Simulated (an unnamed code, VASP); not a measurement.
# Cross-check of Cu (monovacancy in Cu) between VASP and the unnamed code, part 2 of 2

One calculation is typed for both programs; each brings its own data sets. How far apart do they land? Of the first pair: The structure shown is the start of the unnamed-code relaxation below; VASP solves that cell, so the two are compared at the walk's first step.

VASP 6.6.1 and the unnamed code.

So far. Step 3 (VASP: single point, PBEsol, start cell, pair 1): The run ends at a pressure of -0.09 GPa, with forces up to 0.18 eV/Å.

### Step 6. VASP: single point, PBEsol, relaxed atoms in a fixed cell, pair 2

Level of this step: PBEsol; plane waves and PAW (Cu) (VASP).

The same cell, functional, mesh and smearing now go to VASP, with its own data sets.

The input, INCAR:

```
SYSTEM = Cu
PREC = Accurate
ENCUT = 520
EDIFF = 1E-06
NELM = 120
ISMEAR = 1
SIGMA = 0.1
LREAL = Auto
ALGO = Normal
GGA = PS
NBANDS = 408
LASPH = .TRUE.
LORBIT = 11
LWAVE = .FALSE.
LCHARG = .FALSE.
ISIF = 2
GGA_COMPAT = .FALSE.
KPAR = 4
```

The input, POSCAR:

```
Cu
1.0
    0.0000000000      7.1280578800      7.1280578800
    7.1280578800      0.0000000000      7.1280578800
    7.1280578800      7.1280578800      0.0000000000
Cu
63
Direct
    0.0000000000      0.0000000000      0.0000000000
    0.0000000000      0.0000000000      0.2496635357
    0.0000000000      0.0000000000      0.5000000000
    0.0000000000      0.0000000000      0.7503364643
    0.0000000000      0.2496635357      0.0000000000
    0.9993107370      0.2502658841      0.2502658841
    0.9993107370      0.2502658841      0.5001574947
    0.0000000000      0.2496635357      0.7503364643
    0.0000000000      0.5000000000      0.0000000000
    0.9993107370      0.5001574947      0.2502658841
    0.0000000000      0.5000000000      0.5000000000
    0.0006892630      0.4998425053      0.7497341159
    0.0000000000      0.7503364643      0.0000000000
    0.0000000000      0.7503364643      0.2496635357
    0.0006892630      0.7497341159      0.4998425053
    0.0006892630      0.7497341159      0.7497341159
    0.2496635357      0.0000000000      0.0000000000
    0.2502658841      0.9993107370      0.2502658841
    0.2502658841      0.9993107370      0.5001574947
    0.2496635357      0.0000000000      0.7503364643
    0.2502658841      0.2502658841      0.9993107370
    0.2500000000      0.2500000000      0.2500000000
    0.2502658841      0.2502658841      0.5001574947
    0.2505160645      0.2505160645      0.7494839355
    0.2502658841      0.5001574947      0.9993107370
    0.2502658841      0.5001574947      0.2502658841
    0.2525205733      0.5000000000      0.5000000000
    0.2525205733      0.5000000000      0.7474794267
    0.2496635357      0.7503364643      0.0000000000
    0.2505160645      0.7494839355      0.2505160645
    0.2525205733      0.7474794267      0.5000000000
    0.2505160645      0.7494839355      0.7494839355
    0.5000000000      0.0000000000      0.0000000000
    0.5001574947      0.9993107370      0.2502658841
    0.5000000000      0.0000000000      0.5000000000
    0.4998425053      0.0006892630      0.7497341159
    0.5001574947      0.2502658841      0.9993107370
    0.5001574947      0.2502658841      0.2502658841
    0.5000000000      0.2525205733      0.5000000000
    0.5000000000      0.2525205733      0.7474794267
    0.5000000000      0.5000000000      0.0000000000
    0.5000000000      0.5000000000      0.2525205733
    0.5000000000      0.5000000000      0.7474794267
    0.4998425053      0.7497341159      0.0006892630
    0.5000000000      0.7474794267      0.2525205733
    0.5000000000      0.7474794267      0.5000000000
    0.4998425053      0.7497341159      0.7497341159
    0.7503364643      0.0000000000      0.0000000000
    0.7503364643      0.0000000000      0.2496635357
    0.7497341159      0.0006892630      0.4998425053
    0.7497341159      0.0006892630      0.7497341159
    0.7503364643      0.2496635357      0.0000000000
    0.7494839355      0.2505160645      0.2505160645
    0.7474794267      0.2525205733      0.5000000000
    0.7494839355      0.2505160645      0.7494839355
    0.7497341159      0.4998425053      0.0006892630
    0.7474794267      0.5000000000      0.2525205733
    0.7474794267      0.5000000000      0.5000000000
    0.7497341159      0.4998425053      0.7497341159
    0.7497341159      0.7497341159      0.0006892630
    0.7494839355      0.7494839355      0.2505160645
    0.7497341159      0.7497341159      0.4998425053
    0.7500000000      0.7500000000      0.7500000000
```

The input, KPOINTS:

```
Automatic mesh
0
Gamma
3 3 3
0 0 0
```

PAW data sets: Cu (PBE family, release 64).

Started as:

```bash
> mpirun -np 8 vasp_std
```

The program printed:

```text
[banner, memory and clock lines left out]
running    8 mpi-ranks, on    1 nodes
[...]
[... a notice as in an earlier step ...]

 [... a notice as in an earlier step ...]

 LDA part: xc-table for (Slater+PW92), standard interpolation
 POSCAR, INCAR and KPOINTS ok, starting setup
[...]
entering main loop
       N       E                     dE             d eps       ncg     rms          rms(c)
DAV:   1     0.830709752263E+04    0.83071E+04   -0.26490E+05  3264   0.306E+03
DAV:   2     0.146294923760E+04   -0.68441E+04   -0.66343E+04  3264   0.719E+02
DAV:   3    -0.160167495406E+03   -0.16231E+04   -0.15335E+04  3264   0.329E+02
DAV:   4    -0.333244260090E+03   -0.17308E+03   -0.15751E+03  3408   0.137E+02
[...]
DAV:  18    -0.269931651554E+03    0.83515E-05   -0.42827E-05  3960   0.404E-02    0.923E-03
DAV:  19    -0.269931650316E+03    0.12376E-05   -0.90426E-06  3360   0.257E-02    0.753E-03
DAV:  20    -0.269931650779E+03   -0.46268E-06   -0.79802E-06  3144   0.178E-02
   1 F= -.26993165E+03 E0= -.26994278E+03  d E =0.333879E-01
```

From OUTCAR (step 6):

```text
  Total       -1.2854906     -1.2854906     -1.2854906     -0.0000000      0.0000000     -0.0000000
  in kB       -2.8433862     -2.8433862     -2.8433862     -0.0000000      0.0000000     -0.0000000
  external PRESSURE =      -2.8433862 kB  Pullay stress =       0.0000000 kB

 POSITION                                       TOTAL-FORCE (eV/Angst)
 -----------------------------------------------------------------------------------
      0.00000      0.00000      0.00000        -0.000000      0.000000     -0.000000
      1.77962      1.77962      0.00000        -0.001700     -0.001700     -0.000000
      3.56403      3.56403      0.00000        -0.000000      0.000000     -0.000000
      5.34844      5.34844      0.00000         0.001700      0.001700     -0.000000
      1.77962      0.00000      1.77962        -0.001700      0.000000     -0.001700
      3.56782      8.90705      8.90705         0.000708      0.001264      0.001264
      5.34906     10.68830      8.90705        -0.001264     -0.000708      0.001264
      7.12806      5.34844      1.77962        -0.000000      0.001700     -0.001700
      3.56403      0.00000      3.56403        -0.000000      0.000000     -0.000000
      5.34906      8.90705     10.68830        -0.001264      0.001264     -0.000708
      7.12806      3.56403      3.56403        -0.000000      0.000000     -0.000000
      8.90705      5.34906      3.56782         0.001264     -0.001264      0.000708
      5.34844      0.00000      5.34844         0.001700      0.000000      0.001700
      7.12806      1.77962      5.34844        -0.000000     -0.001700      0.001700
[...]
-----------------------------------------------------------------------------------
    total drift:                               -0.000000     -0.000000     -0.000000

  FREE ENERGIE OF THE ION-ELECTRON SYSTEM (eV)
  ---------------------------------------------------
  free  energy   TOTEN  =      -269.9316507790 eV

  energy  without entropy=     -269.9650386355  energy(sigma->0) =     -269.94278006

[... 1 further part left out ...]
```

The run ends at a pressure of -0.28 GPa, with forces up to 0.013 eV/Å.

### Step 7. Comparison

What differs besides the data sets and the points named for the pairs above, as far as they apply: the data sets hold 1197 valence electrons in the unnamed code (on its default PAW (the set named soft_2) files) and 693 in VASP. Total energies have different zeros and are not compared.

The largest component of a force difference here is 9 meV/Å.

### Step 8. Outcome

* r.m.s. force difference (single point, PBEsol, start cell, pair 1): 2.6 meV/Å
* r.m.s. force difference (single point, PBEsol, relaxed atoms in a fixed cell, pair 2): 2.4 meV/Å

The r.m.s. force difference is 2.6 meV/Å (single point, PBEsol, start cell, pair 1), within the 12 meV/Å picked in this series as the mark of a large difference. The data sets hold unlike numbers of valence electrons (1197 in the unnamed code and 693 in VASP), so part of the differences may come from the potentials. How closely two codes agree says nothing of how well the functional describes the real material.

[Lines on the potential files, build, host, timing and source positions are cut from VASP's logs without a mark.]

[Logs are printed without paths, hosts, clocks, repeated set-up lines and the standing remarks that a program may print on its own settings, such as how far it seeks lower states.]

[Hosts, paths, dates, database ids (printed as entryN), source tags and the programs' standing remarks are cut or masked in the printed files.]

[VASP runs that did not converge can be left out without a line of their own.]
